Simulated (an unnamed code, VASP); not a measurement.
# Cross-check of Mn3GeC between VASP and the unnamed code, part 2 of 3

One calculation is typed for both programs; each brings its own data sets. How far apart do they land? The cell is taken from a series of runs on this material, whose earlier steps may have relaxed, scaled, displaced or heated it; both programs get it as it stands.

VASP 6.6.1 and the unnamed code.

So far: The structure; the unnamed code: zone-centre phonons, PBEsol.

**3. VASP: zone-centre phonons, PBEsol**

Level of this step: PBEsol, spin-polarised from a ferromagnetic start; plane waves and PAW (Mn_pv, Ge_d, C) (VASP).

The same cell, functional, mesh and smearing now go to VASP, with its own data sets.

Lines of VASP's logs that name or quote its potential files are left out.

INCAR

```
SYSTEM = Mn3GeC
PREC = Accurate
ENCUT = 600
EDIFF = 1E-08
NELM = 200
ISMEAR = 0
SIGMA = 0.15
LREAL = .FALSE.
ALGO = Normal
GGA = PS
NBANDS = 39
ISPIN = 2
MAGMOM = 0.84 0.84 0.84 -0.08 -0.08
LASPH = .TRUE.
LMAXMIX = 4
LORBIT = 11
LWAVE = .FALSE.
LCHARG = .FALSE.
ISIF = 2
IBRION = 8
GGA_COMPAT = .FALSE.
KPAR = 2
```

POSCAR

```
Mn3GeC
1.0
    3.7439734946      0.0000000000      0.0000000000
    0.0000000000      3.7439734946      0.0000000000
    0.0000000000      0.0000000000      3.7439734946
Mn Ge C
3 1 1
Direct
    0.5000000000      0.0000000000      0.5000000000
    0.0000000000      0.5000000000      0.5000000000
    0.5000000000      0.5000000000      0.0000000000
    0.0000000000      0.0000000000      0.0000000000
    0.5000000000      0.5000000000      0.5000000000
```

KPOINTS

```
Automatic mesh
0
Gamma
12 12 12
0 0 0
```

Potentials, in the order of the species: Mn_pv, Ge_d and C (PBE family, release 64).

Launch:

```
> mpirun -np 2 vasp_std
```

Output:

```text
[banner, memory and clock lines left out]
running    2 mpi-ranks, on    1 nodes
 distrk:  each k-point on    1 cores,    2 groups
 distr:  one band on    1 cores,    1 groups

 POSCAR found type information on POSCAR MnGeC
 POSCAR found :  3 types and       5 ions
|                                                                             |
|               ----> ADVICE to this user running VASP <----                  |
|                                                                             |
|     You enforced a specific xc type in the INCAR file but a different       |
|     [... a line on the potential file left out ...]
|     I HOPE YOU KNOW WHAT YOU ARE DOING!                                     |
|                                                                             |

 LDA part: xc-table for (Slater+PW92), standard interpolation
 POSCAR, INCAR and KPOINTS ok, starting setup
 FFT: planning ... GRIDC
 FFT: planning ... GRID_SOFT
 FFT: planning ... GRID
 WAVECAR not read
 entering main loop
       N       E                     dE             d eps       ncg     rms          rms(c)
DAV:   1     0.689556932169E+03    0.68956E+03   -0.32262E+04 15690   0.338E+03
DAV:   2     0.299197890890E+02   -0.65964E+03   -0.62799E+03 13111   0.742E+02
DAV:   3    -0.499283709831E+02   -0.79848E+02   -0.77127E+02 13750   0.208E+02
DAV:   4    -0.534297799618E+02   -0.35014E+01   -0.34775E+01 14992   0.453E+01
DAV:   5    -0.535159103212E+02   -0.86130E-01   -0.86113E-01 14327   0.791E+00    0.370E+01
DAV:   6    -0.477950514185E+02    0.57209E+01   -0.75878E+01 14168   0.726E+01    0.169E+01
DAV:   7    -0.444696232241E+02    0.33254E+01   -0.17619E+01 14196   0.413E+01    0.776E+00
DAV:   8    -0.444220702961E+02    0.47553E-01   -0.10954E+00 14309   0.564E+00    0.351E+00
DAV:   9    -0.443891793206E+02    0.32891E-01   -0.73306E-02 14955   0.211E+00    0.112E+00
DAV:  10    -0.443877819994E+02    0.13973E-02   -0.92326E-03 14108   0.756E-01    0.357E-01
DAV:  11    -0.443874901664E+02    0.29183E-03   -0.97684E-04 16644   0.287E-01    0.128E-01
DAV:  12    -0.443875263219E+02   -0.36156E-04   -0.15690E-04 14997   0.104E-01    0.496E-02
DAV:  13    -0.443875222535E+02    0.40685E-05   -0.21366E-05 15927   0.336E-02    0.208E-02
DAV:  14    -0.443875224337E+02   -0.18023E-06   -0.48214E-06 14799   0.139E-02    0.679E-03
DAV:  15    -0.443875224115E+02    0.22188E-07   -0.52715E-07 14814   0.503E-03    0.225E-03
DAV:  16    -0.443875223340E+02    0.77458E-07   -0.85336E-08 13087   0.201E-03    0.982E-04
DAV:  17    -0.443875222580E+02    0.76008E-07   -0.62514E-09  8330   0.655E-04    0.228E-04
DAV:  18    -0.443875222436E+02    0.14386E-07   -0.21037E-09  7217   0.483E-04    0.993E-05
DAV:  19    -0.443875222439E+02   -0.26375E-09   -0.47529E-10  7455   0.170E-04
   1 F= -.44387522E+02 E0= -.44369154E+02  d E =-.367364E-01  mag=     2.7772
 Linear response reoptimize wavefunctions to high precision
DAV:   1    -0.443875222462E+02   -0.23101E-08   -0.95419E-11  7259   0.103E-04
DAV:   2    -0.443875222462E+02    0.29104E-10   -0.20349E-11  7105   0.435E-05
 Linear response DOF=           4
 Linear response progress:
  Degree of freedom:   1/  4
       N       E                     dE             d eps       ncg     rms          rms(c)
RMM:   1    -0.597004584367E+00   -0.59700E+00   -0.24777E+01 57256   0.133E+02
RMM:   2    -0.694039140467E+00   -0.97035E-01   -0.15144E-01104404   0.216E+00    0.359E-01
RMM:   3    -0.691803434980E+00    0.22357E-02   -0.46998E-03108087   0.426E-01    0.175E-01
RMM:   4    -0.692090891405E+00   -0.28746E-03   -0.50511E-04110978   0.139E-01    0.698E-02
RMM:   5    -0.691705943284E+00    0.38495E-03   -0.20006E-04106129   0.901E-02    0.142E-01
RMM:   6    -0.691539704644E+00    0.16624E-03   -0.74402E-05101785   0.554E-02    0.251E-02
RMM:   7    -0.691366313605E+00    0.17339E-03   -0.10201E-05113538   0.166E-02    0.104E-02
RMM:   8    -0.691180383333E+00    0.18593E-03   -0.26105E-06110895   0.980E-03    0.647E-03
RMM:   9    -0.691168742055E+00    0.11641E-04    0.51203E-07105912   0.514E-03    0.708E-03
RMM:  10    -0.691156412745E+00    0.12329E-04   -0.43610E-07108064   0.326E-03    0.732E-04
RMM:  11    -0.691160671465E+00   -0.42587E-05   -0.66536E-08113200   0.117E-03    0.415E-04
RMM:  12    -0.691163812062E+00   -0.31406E-05    0.26506E-08116820   0.501E-04    0.153E-04
RMM:  13    -0.691164075199E+00   -0.26314E-06    0.86520E-08118762   0.255E-04    0.504E-05
RMM:  14    -0.691164721025E+00   -0.64583E-06    0.72034E-08117084   0.150E-04    0.237E-05
RMM:  15    -0.691165047296E+00   -0.32627E-06    0.31569E-08115359   0.990E-05    0.137E-05
RMM:  16    -0.691165086435E+00   -0.39138E-07    0.47937E-08118911   0.700E-05    0.929E-06
RMM:  17    -0.691165071590E+00    0.14845E-07    0.31260E-08111876   0.559E-05    0.485E-06
RMM:  18    -0.691165061753E+00    0.98374E-08    0.32646E-08109712   0.440E-05    0.254E-06
 first order change of Fermi-energy   0.46580E-03
 force on displaced ion       1 direction 1 :  -3.825   0.000   0.000
 Linear response progress:
  Degree of freedom:   2/  4
       N       E                     dE             d eps       ncg     rms          rms(c)
RMM:   1    -0.611713707307E+00   -0.61171E+00   -0.27569E+01 32847   0.134E+02
RMM:   2    -0.710273223487E+00   -0.98560E-01   -0.11633E-01 59876   0.199E+00    0.476E-01
RMM:   3    -0.708718256354E+00    0.15550E-02   -0.39857E-03 60539   0.397E-01    0.229E-01
RMM:   4    -0.708857066891E+00   -0.13881E-03   -0.55069E-04 63717   0.135E-01    0.102E-01
RMM:   5    -0.708840638426E+00    0.16428E-04   -0.36201E-04 57590   0.117E-01    0.249E-01
RMM:   6    -0.708481529386E+00    0.35911E-03   -0.17115E-04 55973   0.861E-02    0.293E-02
RMM:   7    -0.708320125836E+00    0.16140E-03   -0.20153E-05 64130   0.213E-02    0.133E-02
RMM:   8    -0.708095202398E+00    0.22492E-03   -0.57115E-06 62203   0.107E-02    0.359E-03
RMM:   9    -0.708072814479E+00    0.22388E-04    0.15379E-07 65171   0.383E-03    0.117E-03
RMM:  10    -0.708079990719E+00   -0.71762E-05    0.34790E-07 63559   0.151E-03    0.592E-04
RMM:  11    -0.708084033178E+00   -0.40425E-05    0.16271E-07 64642   0.743E-04    0.248E-04
RMM:  12    -0.708085122695E+00   -0.10895E-05    0.39815E-08 61299   0.403E-04    0.153E-04
RMM:  13    -0.708086295525E+00   -0.11728E-05    0.12493E-07 62229   0.249E-04    0.104E-04
RMM:  14    -0.708087549030E+00   -0.12535E-05    0.24943E-08 62396   0.196E-04    0.528E-05
RMM:  15    -0.708087371146E+00    0.17788E-06    0.27116E-08 64240   0.133E-04    0.310E-05
RMM:  16    -0.708087032341E+00    0.33880E-06    0.17764E-08 63113   0.105E-04    0.118E-05
RMM:  17    -0.708086991000E+00    0.41341E-07   -0.21103E-08 65288   0.747E-05    0.376E-06
RMM:  18    -0.708086998879E+00   -0.78787E-08   -0.14908E-08 63065   0.570E-05    0.186E-06
 first order change of Fermi-energy   0.83142E-03
 force on displaced ion       1 direction 2 :  -0.000 -25.719   0.000
 Linear response progress:
  Degree of freedom:   3/  4
       N       E                     dE             d eps       ncg     rms          rms(c)
RMM:   1    -0.189127969859E+00   -0.18913E+00    0.82755E+00 34064   0.405E+01
RMM:   2    -0.195183241519E+00   -0.60553E-02   -0.13580E-02 57812   0.596E-01    0.522E-02
RMM:   3    -0.195206828106E+00   -0.23587E-04   -0.10627E-03 63088   0.181E-01    0.295E-02
RMM:   4    -0.195214630576E+00   -0.78025E-05   -0.11757E-04 66179   0.619E-02    0.144E-02
RMM:   5    -0.195204984972E+00    0.96456E-05   -0.13357E-05 64051   0.203E-02    0.781E-03
RMM:   6    -0.195201211805E+00    0.37732E-05   -0.31649E-06 60614   0.105E-02    0.112E-02
RMM:   7    -0.195188153914E+00    0.13058E-04   -0.13815E-06 62557   0.663E-03    0.168E-03
RMM:   8    -0.195187010950E+00    0.11430E-05   -0.37826E-07 68757   0.251E-03    0.587E-04
RMM:   9    -0.195187090982E+00   -0.80033E-07   -0.11570E-07 67924   0.109E-03    0.337E-04
RMM:  10    -0.195187061218E+00    0.29764E-07   -0.12971E-07 66617   0.591E-04    0.865E-05
RMM:  11    -0.195187085331E+00   -0.24113E-07   -0.16580E-07 66627   0.332E-04    0.481E-05
RMM:  12    -0.195187254720E+00   -0.16939E-06   -0.14033E-07 67021   0.200E-04    0.271E-05
RMM:  13    -0.195187403240E+00   -0.14852E-06   -0.10227E-07 67285   0.137E-04    0.120E-05
RMM:  14    -0.195187451407E+00   -0.48167E-07   -0.71092E-08 68711   0.959E-05    0.837E-06
RMM:  15    -0.195187474320E+00   -0.22913E-07   -0.49389E-08 67160   0.701E-05    0.414E-06
RMM:  16    -0.195187482772E+00   -0.84522E-08   -0.47276E-08 65892   0.547E-05    0.252E-06
 first order change of Fermi-energy  -0.36671E-03
 force on displaced ion       4 direction 1 :  -5.696  -0.000   0.000
 Linear response progress:
  Degree of freedom:   4/  4
       N       E                     dE             d eps       ncg     rms          rms(c)
RMM:   1    -0.144719528766E+00   -0.14472E+00    0.77143E-04 52355   0.326E+00
RMM:   2    -0.126831549958E+00    0.17888E-01   -0.16644E-02 63510   0.595E-01    0.195E-01
RMM:   3    -0.127007042072E+00   -0.17549E-03   -0.26107E-03 61878   0.197E-01    0.909E-02
RMM:   4    -0.127791847323E+00   -0.78481E-03   -0.75335E-04 62553   0.104E-01    0.609E-02
RMM:   5    -0.127808311951E+00   -0.16465E-04   -0.51589E-05 56734   0.432E-02    0.487E-02
RMM:   6    -0.127879296120E+00   -0.70984E-04   -0.21065E-05 60204   0.252E-02    0.102E-02
RMM:   7    -0.127901180442E+00   -0.21884E-04   -0.17855E-06 63309   0.877E-03    0.450E-03
RMM:   8    -0.127910920262E+00   -0.97398E-05   -0.37502E-07 63321   0.287E-03    0.175E-03
RMM:   9    -0.127911864818E+00   -0.94456E-06   -0.12822E-08 61940   0.146E-03    0.433E-04
RMM:  10    -0.127910890666E+00    0.97415E-06    0.78782E-09 62848   0.514E-04    0.152E-04
RMM:  11    -0.127910511797E+00    0.37887E-06   -0.10417E-08 59668   0.202E-04    0.740E-05
RMM:  12    -0.127910501885E+00    0.99119E-08    0.18666E-09 61615   0.103E-04    0.260E-05
 first order change of Fermi-energy  -0.64273E-03
 force on displaced ion       5 direction 1 : -19.213   0.000  -0.000
 Linear response finished
```

(Continued in part 3 of 3.)

[Lines on the potential files, build, host, timing and source positions are cut from VASP's logs without a mark.]

[Logs are printed without paths, hosts, clocks, repeated set-up lines and the standing remarks that a program may print on its own settings, such as how far it seeks lower states.]

[Hosts, paths, dates, database ids (printed as entryN), source tags and the programs' standing remarks are cut or masked in the printed files.]

[VASP runs that did not converge can be left out without a line of their own.]
